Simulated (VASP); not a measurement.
# YZn (Fm-3m) in VASP: notebook, part 2 of 2

VASP 6.6.1. The steps go on from the part before.

## 4. Single point, r2SCAN

This run uses another cell than the first one, of 24.07 Å³/atom.

Contents of POSCAR:

```
YZn
1.0
    0.0000000000      2.8873735967      2.8873735967
    2.8873735967      0.0000000000      2.8873735967
    2.8873735967      2.8873735967      0.0000000000
Y Zn
1 1
Direct
    0.0000000000      0.0000000000      0.0000000000
    0.5000000000      0.5000000000      0.5000000000
```

Contents of INCAR.step1:

```
SYSTEM = YZn
PREC = Accurate ; ENCUT = 550
ISMEAR = -1 ; SIGMA = 0.05
LREAL = .FALSE. ; LASPH = .TRUE.
NELM = 120 ; NBANDS = 18
GGA = PE ; ALGO = Normal
EDIFF = 1E-5 ; LWAVE = .TRUE.
LCHARG = .FALSE. ; GGA_COMPAT = .FALSE.
```

Contents of INCAR.step2:

```
SYSTEM = YZn
PREC = Accurate ; ENCUT = 550
EDIFF = 1E-6 ; ISMEAR = -1
SIGMA = 0.05 ; LREAL = .FALSE.
LASPH = .TRUE. ; NELM = 120
ALGO = Normal ; ISIF = 2
LWAVE = .FALSE. ; LCHARG = .TRUE.
METAGGA = R2SCAN ; LMIXTAU = .TRUE.
LELF = .TRUE. ; LVHAR = .TRUE.
NBANDS = 18 ; ISTART = 1
GGA_COMPAT = .FALSE.
```

Contents of KPOINTS:

```
regular mesh
0
G
  8 8 8
  0 0 0
```

Potentials or basis: VASP PAW PBE potentials, release 64 (Y_sv, Zn).

Command:

```sh
$ cat potpaw_PBE.64/Y_sv/POTCAR potpaw_PBE.64/Zn/POTCAR > POTCAR
$ cp INCAR.step1 INCAR
$ mpirun -np 1 vasp_std > vasp.out
$ cp INCAR.step2 INCAR
$ mpirun -np 1 vasp_std > vasp.out
```

OUTCAR:

```text
SYSTEM = YZn
   PREC = Accurate
   ENCUT = 550
   EDIFF = 1E-6
   ISMEAR = -1
   LREAL = .FALSE.
   LASPH = .TRUE.
   NELM = 120
   ISIF = 2
   METAGGA = R2SCAN
   ISTART = 1

 ion  position               nearest neighbor table
   1  0.000  0.000  0.000-   2 2.89   2 2.89   2 2.89   2 2.89   2 2.89   2 2.89
   2  0.500  0.500  0.500-   1 2.89   1 2.89   1 2.89   1 2.89   1 2.89   1 2.89

  LATTYP: Found a face centered cubic cell.
 ALAT       =     5.7747471934

  Lattice vectors:

 A1 = (   0.0000000000,   2.8873735967,   2.8873735967)
 A2 = (   2.8873735967,   0.0000000000,   2.8873735967)
 A3 = (   2.8873735967,   2.8873735967,   0.0000000000)

Analysis of symmetry for initial positions (statically):
=====================================================================
 Subroutine PRICEL returns:
 Original cell was already a primitive cell.

 Routine SETGRP: Setting up the symmetry group for a
 face centered cubic supercell.

 Subroutine GETGRP returns: Found 48 space group operations
 (whereof 48 operations were pure point group operations)
 out of a pool of 48 trial point group operations.

The static configuration has the point symmetry O_h .

Analysis of symmetry for dynamics (positions and initial velocities):
=====================================================================
 Subroutine PRICEL returns:
 Original cell was already a primitive cell.

 Routine SETGRP: Setting up the symmetry group for a
 face centered cubic supercell.

 Subroutine GETGRP returns: Found 48 space group operations
 (whereof 48 operations were pure point group operations)
 out of a pool of 48 trial point group operations.

The dynamic configuration has the point symmetry O_h .

 Subroutine INISYM returns: Found 48 space group operations
 (whereof 48 operations are pure point group operations),
 and found     1 'primitive' translations

----------------------------------------------------------------------------------------

                                     Primitive cell

  volume of cell :      48.1436

  direct lattice vectors                    reciprocal lattice vectors
     0.000000000  2.887373597  2.887373597    -0.173167754  0.173167754  0.173167754
     2.887373597  0.000000000  2.887373597     0.173167754 -0.173167754  0.173167754
     2.887373597  2.887373597  0.000000000     0.173167754  0.173167754 -0.173167754

  length of vectors
     4.083362900  4.083362900  4.083362900     0.299935348  0.299935348  0.299935348

  position of ions in fractional coordinates (direct lattice)
     0.000000000  0.000000000  0.000000000
     0.500000000  0.500000000  0.500000000

  ion indices of the primitive-cell ions
   primitive index   ion index
                 1           1
                 2           2

----------------------------------------------------------------------------------------

 KPOINTS: regular mesh

Automatic generation of k-mesh.
 Grid dimensions read from file:
 generate k-points for:    8    8    8

 Generating k-lattice:

  Cartesian coordinates                     Fractional coordinates (reciprocal lattice)
    -0.021645969  0.021645969  0.021645969     0.125000000  0.000000000  0.000000000
     0.021645969 -0.021645969  0.021645969     0.000000000  0.125000000  0.000000000
     0.021645969  0.021645969 -0.021645969     0.000000000  0.000000000  0.125000000

  Length of vectors
     0.037491918  0.037491918  0.037491918

  Shift w.r.t. Gamma in fractional coordinates (k-lattice)
     0.000000000  0.000000000  0.000000000

 Subroutine IBZKPT returns following result:
 ===========================================

 Found     29 irreducible k-points:

 Following reciprocal coordinates:
            Coordinates               Weight
  0.000000  0.000000  0.000000      1.000000
  0.125000  0.000000  0.000000      8.000000
  0.250000  0.000000  0.000000      8.000000
  0.375000  0.000000  0.000000      8.000000
  0.500000  0.000000  0.000000      4.000000
  0.125000  0.125000  0.000000      6.000000
[... 16 lines left out ...]
  0.500000  0.250000  0.125000     48.000000
 -0.375000  0.250000  0.125000     24.000000
 [... further k-points ...]
   k-points           NKPTS =     29   k-points in BZ     NKDIM =     29   number of bands    NBANDS=     18
   number of dos      NEDOS =    301   number of ions     NIONS =      2
   total plane-waves  NPLWV =  32768
   dimension x,y,z NGX =    32 NGY =   32 NGZ =   32
   dimension x,y,z NGXF=    64 NGYF=   64 NGZF=   64
   ions per type =               1   1
   NGX,Y,Z   is equivalent  to a cutoff of  13.03, 13.03, 13.03 a.u.
   NGXF,Y,Z  is equivalent  to a cutoff of  26.06, 26.06, 26.06 a.u.
 SYSTEM =  YZn
   PREC   = accura    normal or accurate (medium, high low for compatibility)
   ISTART =      1    job   : 0-new  1-cont  2-samecut
   ICHARG =      0    charge: 1-file 2-atom 10-const
   ISPIN  =      1    spin polarized calculation?
   LNONCOLLINEAR =      F non collinear calculations
   LSORBIT =      F    spin-orbit coupling
   LASPH  =      T    aspherical Exc in radial PAW
   ENCUT  =  550.0 eV  40.42 Ry    6.36 a.u.   7.81  7.81  7.81*2*pi/ulx,y,z
   NELM   =    120;   NELMIN=  2; NELMDL=  0     # of ELM steps
   EDIFF  = 0.1E-05   stopping-criterion for ELM
   LREAL  =      F    real-space projection
   EDIFFG = 0.1E-04   stopping-criterion for IOM
   NSW    =      0    number of steps for IOM
   IBRION =     -1    ionic relax: 0-MD 1-quasi-New 2-CG
   NFREE  =      0    steps in history (QN), initial steepest desc. (CG)
   ISIF   =      2    stress and relaxation
   ISYM   =      2    0-nonsym 1-usesym 2-fastsym
   POTIM  = 0.5000    time-step for ionic-motion
   TEBEG  =    0.0;   TEEND  =   0.0 temperature during run
   PSTRESS=    0.0 pullay stress
   NELECT =      23.0000    total number of electrons
   NUPDOWN=      -1.0000    fix difference up-down
   EMIN   =  10.00;   EMAX   =-10.00  energy-range for DOS
   EFERMI =   0.00;   METHOD = LEGACY
   ISMEAR =    -1;   SIGMA  =   0.05  broadening in eV -4-tet -1-fermi 0-gaus
   EFERMI_NEDOS =   21; number of points for ismear=-14 and -15
   IALGO  =     38    algorithm
   IMIX   =      4    mixing-type and parameters
     AMIX     =   0.40;   BMIX     =  1.00
     AMIX_MAG =   1.60;   BMIX_MAG =  1.00
  volume/ion in A,a.u.               =      24.07       162.44
  Fermi-wavevector in a.u.,A,eV,Ry     =   1.279787  2.418447 22.284377  1.637856
  Thomas-Fermi vector in A             =   2.412253
   LORBIT       =      0    0 simple, 1 ext, 2 COOP (PROOUT), +10 PAW based schemes
   METAGGA = R2SCAN    functional components
   LHFCALC =     F    Hartree Fock is set to
   AEXX    =    0.0000 exact exchange contribution
   IVDW    =     0    specifies the selected vdW correction
   LEPSILON=     F    determine dielectric tensor
   LRPA    =     F    only Hartree local field effects (RPA)
 non-spin polarized calculation
  energy-cutoff  :      550.00
  volume of cell :       48.14
 maximum number of plane-waves:      1424
   NGX = 15   NGY = 15   NGZ = 15

 number of electron      23.0000014 magnetization

 Free energy of the ion-electron system (eV)
  ---------------------------------------------------
  ext. energy  EPLUGINS =         0.00000000
  ---------------------------------------------------
  free energy    TOTEN  =       -29.38550917 eV

  energy without entropy =      -29.37449981  energy(sigma->0) =      -29.38000449

 E-fermi :   2.7277     XC(G=0): -10.8473

 val. band max:        2.6888647953   @ k =   0.5000   0.1250   0.0000
 cond. band min:       2.7643957776   @ k =  -0.3750   0.1250   0.0000
 fundamental gap:      0.0755309823
 Fermi energy:         2.7276931240

 k-point     1 :       0.0000    0.0000    0.0000
  band No.  band energies     occupation
      1     -41.4853      2.00000
      2     -20.7459      2.00000
      3     -20.7459      2.00000
      4     -20.7459      2.00000
      5      -4.9842      2.00000
      6      -4.9842      2.00000
[... 10 lines left out ...]
     17       8.1375      0.00000
     18       8.1375      0.00000
[... 463 lines left out ...]
 k-point    24 :      -0.3750    0.2500    0.1250
  band No.  band energies     occupation
      1     -41.4691      2.00000
      2     -20.9121      2.00000
      3     -20.8213      2.00000
      4     -20.7907      2.00000
      5      -4.8933      2.00000
      6      -4.8640      2.00000
[... 10 lines left out ...]
     17      10.0414      0.00000
     18      10.0625      0.00000

 [... further k-points ...]

------------------------ aborting loop because EDIFF is reached ----------------------------------------

  FORCE on cell =-STRESS in cart. coord.  units (eV):
  Direction    XX          YY          ZZ          XY          YZ          ZX
  --------------------------------------------------------------------------------------
  -------------------------------------------------------------------------------------
  Total        1.2078744      1.2078744      1.2078744      0.0000000      0.0000000      0.0000000
  in kB       40.1969783     40.1969783     40.1969783      0.0000000      0.0000000      0.0000000
  external PRESSURE =      40.1969783 kB  Pullay stress =       0.0000000 kB

 VOLUME and BASIS-vectors are now :
 -----------------------------------------------------------------------------
  energy-cutoff  :      550.00
  volume of cell :       48.14
      direct lattice vectors                 reciprocal lattice vectors
     0.000000000  2.887373597  2.887373597    -0.173167754  0.173167754  0.173167754
     2.887373597  0.000000000  2.887373597     0.173167754 -0.173167754  0.173167754
     2.887373597  2.887373597  0.000000000     0.173167754  0.173167754 -0.173167754

 POSITION                                       TOTAL-FORCE (eV/Angst)
 -----------------------------------------------------------------------------------
      0.00000      0.00000      0.00000        -0.000000      0.000000     -0.000000
      2.88737      2.88737      2.88737         0.000000     -0.000000      0.000000
 -----------------------------------------------------------------------------------
    total drift:                                0.000000     -0.000000      0.000000

  FREE ENERGIE OF THE ION-ELECTRON SYSTEM (eV)
  ---------------------------------------------------
  free  energy   TOTEN  =       -29.3855091684 eV

  energy  without entropy=      -29.3744998051  energy(sigma->0) =      -29.38000449
```

It took 59 s on 1 thread of Intel Xeon Platinum 8559C (Emerald Rapids), shared host; peak memory 0.21 GiB.

What came out:

```yaml
Free_energy: -29.3855 eV
Pressure: 4.0 GPa
Band_gap_on_the_k_mesh: zero (an odd number of electrons rules out a gap without spin polarisation)
```

Caveat: the cell stands under pressure; the PAW data sets were made with another functional, which shifts forces and pressure a little.

## 5. Single point, r2SCAN

This run uses another cell than the first one, of 24.78 Å³/atom.

Contents of POSCAR:

```
YZn
1.0
    0.0000000000      2.9154683585      2.9154683585
    2.9154683585      0.0000000000      2.9154683585
    2.9154683585      2.9154683585      0.0000000000
Y Zn
1 1
Direct
    0.0000000000      0.0000000000      0.0000000000
    0.5000000000      0.5000000000      0.5000000000
```

Contents of INCAR.step1:

```
PREC = Accurate
ENCUT = 550
ISMEAR = -1
SIGMA = 0.05
LREAL = F
LASPH = T
NELM = 120
NBANDS = 18
GGA = PE
ALGO = Normal
EDIFF = 1E-5
LWAVE = T
LCHARG = F
GGA_COMPAT = F
```

Contents of INCAR.step2:

```
PREC = Accurate
ENCUT = 550
EDIFF = 1E-6
ISMEAR = -1
SIGMA = 0.05
LREAL = F
LASPH = T
NELM = 120
ALGO = Normal
ISIF = 2
LWAVE = F
LCHARG = F
METAGGA = R2SCAN
LMIXTAU = T
NBANDS = 18
ISTART = 1
GGA_COMPAT = F
```

Contents of KPOINTS:

```
regular mesh
0
Gamma
  8 8 8
```

Command:

```sh
$ cat potpaw_PBE.64/Y_sv/POTCAR potpaw_PBE.64/Zn/POTCAR > POTCAR
$ cp INCAR.step1 INCAR
$ mpirun -np 1 vasp_std > vasp.out
$ cp INCAR.step2 INCAR
$ mpirun -np 1 vasp_std > vasp.out
```

It took 60 s on 1 thread of Intel Xeon Platinum 8559C (Emerald Rapids), shared host; peak memory 0.21 GiB.

It converged, with:

```
Free energy            : -29.4120 eV
Pressure               : 2.0 GPa
Band gap on the k mesh : zero (an odd number of electrons rules out a gap without spin polarisation)
```

Levels at points of the mesh, in eV from the Fermi level:
```tsv
k point	band 9	band 10	band 11	band 12	band 13	band 14
(0.00, 0.00, 0.00)	-7.58	-7.02	1.90	1.90	1.90	3.04
(0.50, 0.00, 0.00)	-7.48	-3.80	-2.97	0.17	0.17	3.93
(0.50, 0.50, 0.00)	-7.45	-4.53	-1.08	0.06	2.58	2.58
```

Caveat: the PAW data sets were made with another functional, which shifts forces and pressure a little.

## 6. Single point, r2SCAN

This run uses another cell than the first one, of 25.62 Å³/atom.

Contents of POSCAR:

```
YZn
1.0
    0.0000000000      2.9480518584      2.9480518584
    2.9480518584      0.0000000000      2.9480518584
    2.9480518584      2.9480518584      0.0000000000
Y Zn
1 1
Direct
    0.0000000000      0.0000000000      0.0000000000
    0.5000000000      0.5000000000      0.5000000000
```

Contents of INCAR.step1:

```
SYSTEM = YZn
PREC = Accurate
ENCUT = 550
ISMEAR = -1
SIGMA = 0.05
LREAL = .FALSE.
LASPH = .TRUE.
NELM = 120
NBANDS = 18
GGA = PE
ALGO = Normal
EDIFF = 1E-5
LWAVE = .TRUE.
LCHARG = .FALSE.
GGA_COMPAT = .FALSE.
```

Contents of INCAR.step2:

```
SYSTEM = YZn
PREC = Accurate
ENCUT = 550
EDIFF = 1E-6
ISMEAR = -1
SIGMA = 0.05
LREAL = .FALSE.
LASPH = .TRUE.
NELM = 120
ALGO = Normal
ISIF = 2
LWAVE = .FALSE.
LCHARG = .FALSE.
METAGGA = R2SCAN
LMIXTAU = .TRUE.
NBANDS = 18
ISTART = 1
GGA_COMPAT = .FALSE.
```

Contents of KPOINTS:

```
Automatic mesh
0
G
  8 8 8
  0 0 0
```

Potentials or basis: VASP PAW PBE potentials, release 64 (Y_sv, Zn).

Command:

```sh
$ cat potpaw_PBE.64/Y_sv/POTCAR potpaw_PBE.64/Zn/POTCAR > POTCAR
$ cp INCAR.step1 INCAR
$ mpirun -np 1 vasp_std > vasp.out
$ cp INCAR.step2 INCAR
$ mpirun -np 1 vasp_std > vasp.out
```

OUTCAR:

```text
SYSTEM = YZn
   PREC = Accurate
   ENCUT = 550
   EDIFF = 1E-6
   ISMEAR = -1
   LREAL = .FALSE.
   LASPH = .TRUE.
   NELM = 120
   ISIF = 2
   METAGGA = R2SCAN
   ISTART = 1

 ion  position               nearest neighbor table
   1  0.000  0.000  0.000-   2 2.95   2 2.95   2 2.95   2 2.95   2 2.95   2 2.95
   2  0.500  0.500  0.500-   1 2.95   1 2.95   1 2.95   1 2.95   1 2.95   1 2.95

  LATTYP: Found a face centered cubic cell.
 ALAT       =     5.8961037168

[... 690 lines left out ...]
 [... further k-points ...]

------------------------ aborting loop because EDIFF is reached ----------------------------------------

  FORCE on cell =-STRESS in cart. coord.  units (eV):
  Direction    XX          YY          ZZ          XY          YZ          ZX
  --------------------------------------------------------------------------------------
  -------------------------------------------------------------------------------------
  Total        0.0011540      0.0011540      0.0011540     -0.0000000     -0.0000000      0.0000000
  in kB        0.0360813      0.0360813      0.0360813     -0.0000000     -0.0000000      0.0000000
  external PRESSURE =       0.0360813 kB  Pullay stress =       0.0000000 kB

 VOLUME and BASIS-vectors are now :
 -----------------------------------------------------------------------------
  energy-cutoff  :      550.00
  volume of cell :       51.24
      direct lattice vectors                 reciprocal lattice vectors
     0.000000000  2.948051858  2.948051858    -0.169603529  0.169603529  0.169603529
     2.948051858  0.000000000  2.948051858     0.169603529 -0.169603529  0.169603529
     2.948051858  2.948051858  0.000000000     0.169603529  0.169603529 -0.169603529

 POSITION                                       TOTAL-FORCE (eV/Angst)
 -----------------------------------------------------------------------------------
      0.00000      0.00000      0.00000         0.000000     -0.000000      0.000000
      2.94805      2.94805      2.94805         0.000000      0.000000     -0.000000
 -----------------------------------------------------------------------------------
    total drift:                                0.000000     -0.000000      0.000000

  FREE ENERGIE OF THE ION-ELECTRON SYSTEM (eV)
  ---------------------------------------------------
  free  energy   TOTEN  =       -29.4221216187 eV

  energy  without entropy=      -29.4106166427  energy(sigma->0) =      -29.41636913
```

OSZICAR.step1:

```text
N       E                     dE             d eps       ncg     rms          rms(c)
DAV:   1     0.113898324931E+03    0.11390E+03   -0.11832E+04  1044   0.149E+03
DAV:   2    -0.246273129261E+01   -0.11636E+03   -0.11362E+03  1122   0.311E+02
DAV:   3    -0.801548663471E+01   -0.55528E+01   -0.55061E+01  1308   0.651E+01
DAV:   4    -0.817449615248E+01   -0.15901E+00   -0.15868E+00  1472   0.846E+00
DAV:   5    -0.817575785776E+01   -0.12617E-02   -0.12615E-02  1258   0.664E-01    0.279E+01
DAV:   6    -0.782032014093E+01    0.35544E+00   -0.71977E-01  1328   0.957E+00    0.172E+01
DAV:   7    -0.775058078848E+01    0.69739E-01   -0.55376E-01  1360   0.488E+00    0.346E+00
DAV:   8    -0.774112088146E+01    0.94599E-02   -0.65818E-02  1234   0.278E+00    0.834E-01
DAV:   9    -0.773702156594E+01    0.40993E-02   -0.28966E-02  1088   0.119E+00    0.366E-01
DAV:  10    -0.773689834192E+01    0.12322E-03   -0.20614E-03  1112   0.278E-01    0.210E-01
DAV:  11    -0.773690602283E+01   -0.76809E-05   -0.14151E-04  1474   0.885E-02    0.131E-02
DAV:  12    -0.773690834683E+01   -0.23240E-05   -0.63378E-06   714   0.176E-02
   1 F= -.77369083E+01 E0= -.77296225E+01  d E =-.145717E-01
```

Wall time 59 s (1 thread of Intel Xeon Platinum 8559C (Emerald Rapids), shared host); peak memory 0.21 GiB.

Results:

* Free energy: -29.4221 eV
* Pressure: 0.0 GPa
* Band gap on the k mesh: zero (an odd number of electrons rules out a gap without spin polarisation)

Caveat: the PAW data sets were made with another functional, which shifts forces and pressure a little.

## 7. Overview

```tsv
cell	gap on the mesh (eV)	pressure (GPa)
a = 4.015 Å, angles 60.0°, 2 atoms	none	8.1
a = 4.047 Å, angles 60.0°, 2 atoms	none	6.0
a = 4.083 Å, angles 60.0°, 2 atoms	none	4.0
a = 4.123 Å, angles 60.0°, 2 atoms	none	2.0
a = 4.169 Å, angles 60.0°, 2 atoms	none	0.0
```

Alike in all rows: task single point; level r2SCAN; potentials or basis VASP PAW PBE potentials, release 64 (Y_sv, Zn); no spin polarisation; k mesh 8 × 8 × 8; cutoff (eV) 550; smearing fermi-dirac 0.05 eV.

Caveats: the PAW data sets were made with another functional, which shifts forces and pressure a little; the cell stands under pressure (at least some runs).

Absolute energies hang on the potentials; compare differences alone.
